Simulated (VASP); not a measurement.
# MnRu (P-6m2) in VASP: single point with PBEsol

Aim: the single point of MnRu with PBEsol.

Everything below comes from runs of VASP 6.6.1. Logs are shortened: lines on timing, memory, paths and dates and some standing lists are left out, and cuts for length are marked.

**1. The cell of the first run**

Symmetry: P-6m2, No. 187, hexagonal system. Conventional cell: a = 2.625 Å, b = 2.625 Å, c = 4.066 Å, α = 90.00°, β = 90.00°, γ = 120.00°. Mn (site symmetry -6m2) has 6 Ru at 2.54 Å and 6 Mn at 2.63 Å within 3.3 Å. Ru (site symmetry -6m2) has 6 Mn at 2.54 Å and 6 Ru at 2.63 Å within 3.3 Å.

**2. Single point, PBEsol**

INCAR reads:

```
ALGO = Normal
EDIFF = 1E-6
ENCUT = 500
GGA = PS
GGA_COMPAT = F
ISIF = 2
ISMEAR = 0
LASPH = T
LCHARG = F
LREAL = F
LWAVE = F
NBANDS = 20
NELM = 120
PREC = Accurate
SIGMA = 0.15
```

KPOINTS reads:

```
k-points
0
Gamma
  21 21 12
```

POSCAR reads:

```
MnRu
1.0
    2.6252191426      0.0000000000      0.0000000000
   -1.3126095713      2.2735064680      0.0000000000
    0.0000000000      0.0000000000      4.0655071500
Mn Ru
1 1
Direct
    0.6666666667      0.3333333333      0.5000000000
    0.3333333333      0.6666666667      0.0000000000
```

Potentials or basis: VASP PAW PBE potentials, release 64 (Mn_pv, Ru_pv).

Run with:

```bash
> cat potpaw_PBE.64/Mn_pv/POTCAR potpaw_PBE.64/Ru_pv/POTCAR > POTCAR
> mpirun -np 1 vasp_std > vasp.out
```

OUTCAR:

```text
EDIFF = 1E-6
   ENCUT = 500
   GGA = PS
   ISIF = 2
   ISMEAR = 0
   LASPH = T
   LREAL = F
   NELM = 120
   PREC = Accurate

 ion  position               nearest neighbor table
   1  0.667  0.333  0.500-   2 2.54   2 2.54   2 2.54   2 2.54   2 2.54   2 2.54
   2  0.333  0.667  0.000-   1 2.54   1 2.54   1 2.54   1 2.54   1 2.54   1 2.54

  LATTYP: Found a hexagonal cell.
 ALAT       =     2.6252191426
 C/A-ratio  =     1.5486353440

  Lattice vectors:

 A1 = (   2.6252191426,   0.0000000000,   0.0000000000)
 A2 = (  -1.3126095713,   2.2735064680,   0.0000000000)
 A3 = (   0.0000000000,   0.0000000000,   4.0655071500)

Analysis of symmetry for initial positions (statically):
=====================================================================
 Subroutine PRICEL returns:
 Original cell was already a primitive cell.

 Routine SETGRP: Setting up the symmetry group for a
 hexagonal supercell.

 Subroutine GETGRP returns: Found 12 space group operations
 (whereof 12 operations were pure point group operations)
 out of a pool of 24 trial point group operations.

The static configuration has the point symmetry D_3h.

Analysis of symmetry for dynamics (positions and initial velocities):
=====================================================================
 Subroutine PRICEL returns:
 Original cell was already a primitive cell.

 Routine SETGRP: Setting up the symmetry group for a
 hexagonal supercell.

 Subroutine GETGRP returns: Found 12 space group operations
 (whereof 12 operations were pure point group operations)
 out of a pool of 24 trial point group operations.

The dynamic configuration has the point symmetry D_3h.

 Subroutine INISYM returns: Found 12 space group operations
 (whereof 12 operations are pure point group operations),
 and found     1 'primitive' translations

----------------------------------------------------------------------------------------

                                     Primitive cell

  volume of cell :      24.2648

  direct lattice vectors                    reciprocal lattice vectors
     2.625219143  0.000000000  0.000000000     0.380920581  0.219924600  0.000000000
    -1.312609571  2.273506468  0.000000000     0.000000000  0.439849199  0.000000000
     0.000000000  0.000000000  4.065507150     0.000000000  0.000000000  0.245971773

  length of vectors
     2.625219143  2.625219143  4.065507150     0.439849199  0.439849199  0.245971773

  position of ions in fractional coordinates (direct lattice)
     0.666666667  0.333333333  0.500000000
     0.333333333  0.666666667  0.000000000

  ion indices of the primitive-cell ions
   primitive index   ion index
                 1           1
                 2           2

----------------------------------------------------------------------------------------

 KPOINTS: k-points

Automatic generation of k-mesh.
 Grid dimensions read from file:
 generate k-points for:   21   21   12

 Generating k-lattice:

  Cartesian coordinates                     Fractional coordinates (reciprocal lattice)
     0.018139075  0.010472600  0.000000000     0.047619048  0.000000000  0.000000000
     0.000000000  0.020945200  0.000000000     0.000000000  0.047619048  0.000000000
     0.000000000  0.000000000  0.020497648     0.000000000  0.000000000  0.083333333

  Length of vectors
     0.020945200  0.020945200  0.020497648

  Shift w.r.t. Gamma in fractional coordinates (k-lattice)
     0.000000000  0.000000000  0.000000000

 Subroutine IBZKPT returns following result:
 ===========================================

 Found    336 irreducible k-points:

 Following reciprocal coordinates:
            Coordinates               Weight
  0.000000  0.000000  0.000000      1.000000
  0.047619  0.000000  0.000000      6.000000
  0.095238 -0.000000  0.000000      6.000000
  0.142857 -0.000000  0.000000      6.000000
  0.190476 -0.000000  0.000000      6.000000
  0.238095 -0.000000  0.000000      6.000000
[... 16 lines left out ...]
  0.142857  0.095238  0.000000     12.000000
  0.190476  0.095238  0.000000     12.000000
 [... further k-points ...]
   k-points           NKPTS =    336   k-points in BZ     NKDIM =    336   number of bands    NBANDS=     20
   number of dos      NEDOS =    301   number of ions     NIONS =      2
   total plane-waves  NPLWV =  12000
   dimension x,y,z NGX =    20 NGY =   20 NGZ =   30
   dimension x,y,z NGXF=    40 NGYF=   40 NGZF=   60
   ions per type =               1   1
   NGX,Y,Z   is equivalent  to a cutoff of  12.67, 12.67, 12.27 a.u.
   NGXF,Y,Z  is equivalent  to a cutoff of  25.33, 25.33, 24.54 a.u.
 SYSTEM =  unknown system
   PREC   = accura    normal or accurate (medium, high low for compatibility)
   ISTART =      0    job   : 0-new  1-cont  2-samecut
   ICHARG =      2    charge: 1-file 2-atom 10-const
   ISPIN  =      1    spin polarized calculation?
   LNONCOLLINEAR =      F non collinear calculations
   LSORBIT =      F    spin-orbit coupling
   LASPH  =      T    aspherical Exc in radial PAW
   ENCUT  =  500.0 eV  36.75 Ry    6.06 a.u.   4.79  4.79  7.41*2*pi/ulx,y,z
   NELM   =    120;   NELMIN=  2; NELMDL= -5     # of ELM steps
   EDIFF  = 0.1E-05   stopping-criterion for ELM
   LREAL  =      F    real-space projection
   EDIFFG = 0.1E-04   stopping-criterion for IOM
   NSW    =      0    number of steps for IOM
   IBRION =     -1    ionic relax: 0-MD 1-quasi-New 2-CG
   NFREE  =      0    steps in history (QN), initial steepest desc. (CG)
   ISIF   =      2    stress and relaxation
   ISYM   =      2    0-nonsym 1-usesym 2-fastsym
   POTIM  = 0.5000    time-step for ionic-motion
   TEBEG  =    0.0;   TEEND  =   0.0 temperature during run
   PSTRESS=    0.0 pullay stress
   NELECT =      27.0000    total number of electrons
   NUPDOWN=      -1.0000    fix difference up-down
   EMIN   =  10.00;   EMAX   =-10.00  energy-range for DOS
   EFERMI =   0.00;   METHOD = LEGACY
   ISMEAR =     0;   SIGMA  =   0.15  broadening in eV -4-tet -1-fermi 0-gaus
   EFERMI_NEDOS =   21; number of points for ismear=-14 and -15
   IALGO  =     38    algorithm
   IMIX   =      4    mixing-type and parameters
     AMIX     =   0.40;   BMIX     =  1.00
     AMIX_MAG =   1.60;   BMIX_MAG =  1.00
  volume/ion in A,a.u.               =      12.13        81.87
  Fermi-wavevector in a.u.,A,eV,Ry     =   1.696435  3.205798 39.156100  2.877892
  Thomas-Fermi vector in A             =   2.777298
   LORBIT       =      0    0 simple, 1 ext, 2 COOP (PROOUT), +10 PAW based schemes
   GGA     = PS    functional components
   LHFCALC =     F    Hartree Fock is set to
   AEXX    =    0.0000 exact exchange contribution
   IVDW    =     0    specifies the selected vdW correction
   LEPSILON=     F    determine dielectric tensor
   LRPA    =     F    only Hartree local field effects (RPA)
 non-spin polarized calculation
 Gauss-broadening in eV      SIGMA  =   0.15
  energy-cutoff  :      500.00
  volume of cell :       24.26
 maximum number of plane-waves:       632
 NGX is ok and might be reduce to    20
   NGX =  9   NGY =  9   NGZ = 15

 number of electron      27.0000017 magnetization

 Free energy of the ion-electron system (eV)
  ---------------------------------------------------
  ext. energy  EPLUGINS =         0.00000000
  ---------------------------------------------------
  free energy    TOTEN  =       -19.83971354 eV

  energy without entropy =      -19.81527480  energy(sigma->0) =      -19.82749417

 E-fermi :  11.6309     XC(G=0): -14.2421

 val. band max:       11.6289178551   @ k =   0.3810   0.0476   0.5000
 cond. band min:      11.6311028553   @ k =   0.2857   0.0000   0.0000
 fundamental gap:      0.0021850002
 Fermi energy:        11.6309447168

 k-point     1 :       0.0000    0.0000    0.0000
  band No.  band energies     occupation
      1     -36.2742      2.00000
      2     -35.9659      2.00000
      3     -35.9659      2.00000
      4     -31.1987      2.00000
      5     -30.7320      2.00000
      6     -30.7320      2.00000
[... 12 lines left out ...]
     19      21.9561      0.00000
     20      22.0898      0.00000

 k-point     2 :       0.0476    0.0000    0.0000
  band No.  band energies     occupation
      1     -36.2723      2.00000
      2     -35.9734      2.00000
      3     -35.9678      2.00000
      4     -31.1965      2.00000
      5     -30.7552      2.00000
      6     -30.7372      2.00000
[... 12 lines left out ...]
     19      21.9519      0.00000
     20      22.0857      0.00000

 k-point     3 :       0.0952   -0.0000    0.0000
  band No.  band energies     occupation
      1     -36.2668      2.00000
      2     -35.9953      2.00000
      3     -35.9730      2.00000
      4     -31.1903      2.00000
      5     -30.8224      2.00000
      6     -30.7525      2.00000
[... 12 lines left out ...]
     19      21.9382      0.00000
     20      22.0750      0.00000

 k-point     4 :       0.1429   -0.0000    0.0000
  band No.  band energies     occupation
      1     -36.2583      2.00000
      2     -36.0294      2.00000
      3     -35.9813      2.00000
      4     -31.1806      2.00000
      5     -30.9269      2.00000
      6     -30.7764      2.00000
[... 12 lines left out ...]
     19      21.9123      0.00000
     20      22.0620      0.00000

 k-point     5 :       0.1905   -0.0000    0.0000
  band No.  band energies     occupation
      1     -36.2474      2.00000
      2     -36.0727      2.00000
      3     -35.9918      2.00000
      4     -31.1682      2.00000
      5     -31.0583      2.00000
      6     -30.8068      2.00000
[... 12 lines left out ...]
     19      21.8734      0.00000
     20      22.0506      0.00000

 k-point     6 :       0.2381   -0.0000    0.0000
  band No.  band energies     occupation
      1     -36.2352      2.00000
      2     -36.1214      2.00000
      3     -36.0036      2.00000
      4     -31.2042      2.00000
      5     -31.1541      2.00000
      6     -30.8407      2.00000
[... 12 lines left out ...]
     19      21.8183      0.00000
     20      22.0412      0.00000

 k-point     7 :       0.2857    0.0000    0.0000
  band No.  band energies     occupation
      1     -36.2227      2.00000
      2     -36.1708      2.00000
      3     -36.0157      2.00000
      4     -31.3513      2.00000
      5     -31.1396      2.00000
      6     -30.8753      2.00000
[... 12 lines left out ...]
     19      21.7074      0.00000
     20      22.0316      0.00000
[... 277 lines left out ...]
 k-point    20 :       0.4286    0.0476    0.0000
  band No.  band energies     occupation
      1     -36.2897      2.00000
      2     -36.1914      2.00000
      3     -36.0500      2.00000
      4     -31.6988      2.00000
      5     -31.1029      2.00000
      6     -30.9740      2.00000
[... 12 lines left out ...]
     19      22.0195      0.00000
     20      22.9420      0.00000

 k-point    21 :       0.4762    0.0476    0.0000
  band No.  band energies     occupation
      1     -36.2968      2.00000
      2     -36.1896      2.00000
      3     -36.0519      2.00000
      4     -31.7193      2.00000
      5     -31.1007      2.00000
      6     -30.9793      2.00000
[... 12 lines left out ...]
     19      22.0200      0.00000
     20      23.0994      0.00000

 k-point    22 :       0.0952    0.0952    0.0000
  band No.  band energies     occupation
      1     -36.2535      2.00000
      2     -36.0467      2.00000
      3     -35.9879      2.00000
      4     -31.1751      2.00000
      5     -30.9794      2.00000
      6     -30.7961      2.00000
[... 12 lines left out ...]
     19      21.9002      0.00000
     20      22.0577      0.00000

 k-point    23 :       0.1429    0.0952    0.0000
  band No.  band energies     occupation
      1     -36.2431      2.00000
      2     -36.0859      2.00000
      3     -36.0002      2.00000
      4     -31.1632      2.00000
      5     -31.0976      2.00000
      6     -30.8320      2.00000
[... 12 lines left out ...]
     19      21.8730      0.00000
     20      22.0501      0.00000

 k-point    24 :       0.1905    0.0952    0.0000
  band No.  band energies     occupation
      1     -36.2314      2.00000
      2     -36.1297      2.00000
      3     -36.0141      2.00000
      4     -31.2287      2.00000
      5     -31.1497      2.00000
      6     -30.8725      2.00000
[... 12 lines left out ...]
     19      21.8461      0.00000
     20      22.0439      0.00000

 [... further k-points ...]

------------------------ aborting loop because EDIFF is reached ----------------------------------------

  FORCE on cell =-STRESS in cart. coord.  units (eV):
  Direction    XX          YY          ZZ          XY          YZ          ZX
  --------------------------------------------------------------------------------------
  -------------------------------------------------------------------------------------
  Total       -0.6994863     -0.6994863     -0.5818879      0.0000000      0.0000000      0.0000000
  in kB      -46.1863173    -46.1863173    -38.4214185      0.0000000      0.0000000      0.0000000
  external PRESSURE =     -43.5980177 kB  Pullay stress =       0.0000000 kB

 VOLUME and BASIS-vectors are now :
 -----------------------------------------------------------------------------
  energy-cutoff  :      500.00
  volume of cell :       24.26
      direct lattice vectors                 reciprocal lattice vectors
     2.625219143  0.000000000  0.000000000     0.380920581  0.219924600  0.000000000
    -1.312609571  2.273506468  0.000000000     0.000000000  0.439849199  0.000000000
     0.000000000  0.000000000  4.065507150     0.000000000  0.000000000  0.245971773

 POSITION                                       TOTAL-FORCE (eV/Angst)
 -----------------------------------------------------------------------------------
      1.31261      0.75784      2.03275         0.000000      0.000000      0.000000
     -0.00000      1.51567      0.00000         0.000000      0.000000      0.000000
 -----------------------------------------------------------------------------------
    total drift:                               -0.000001      0.000000      0.000000

  FREE ENERGIE OF THE ION-ELECTRON SYSTEM (eV)
  ---------------------------------------------------
  free  energy   TOTEN  =       -19.8397135381 eV

  energy  without entropy=      -19.8152748043  energy(sigma->0) =      -19.82749417
```

It took 2.6 min on 1 thread of Intel Xeon 8481C, shared host; peak memory 0.26 GiB.

What came out:

* Free energy: -19.8397 eV
* Pressure: -4.4 GPa
* Band gap on the k mesh: zero (an odd number of electrons rules out a gap without spin polarisation)

Stress tensor (GPa, compression positive):
```
-4.62  0.00  0.00
 0.00 -4.62  0.00
 0.00  0.00 -3.84
```

Levels at points of the mesh, in eV from the Fermi level:
```csv
k point,band 11,band 12,band 13,band 14,band 15,band 16
"(0.00, 0.00, 0.00)",-1.19,-0.77,-0.77,-0.70,-0.70,1.43
"(0.00, 0.00, 0.50)",-2.61,-1.47,-1.47,-1.36,0.83,0.83
```

Caveat: the cell stands under tension; the PAW data sets were made with another functional, which shifts forces and pressure a little; the run has no spin polarisation.
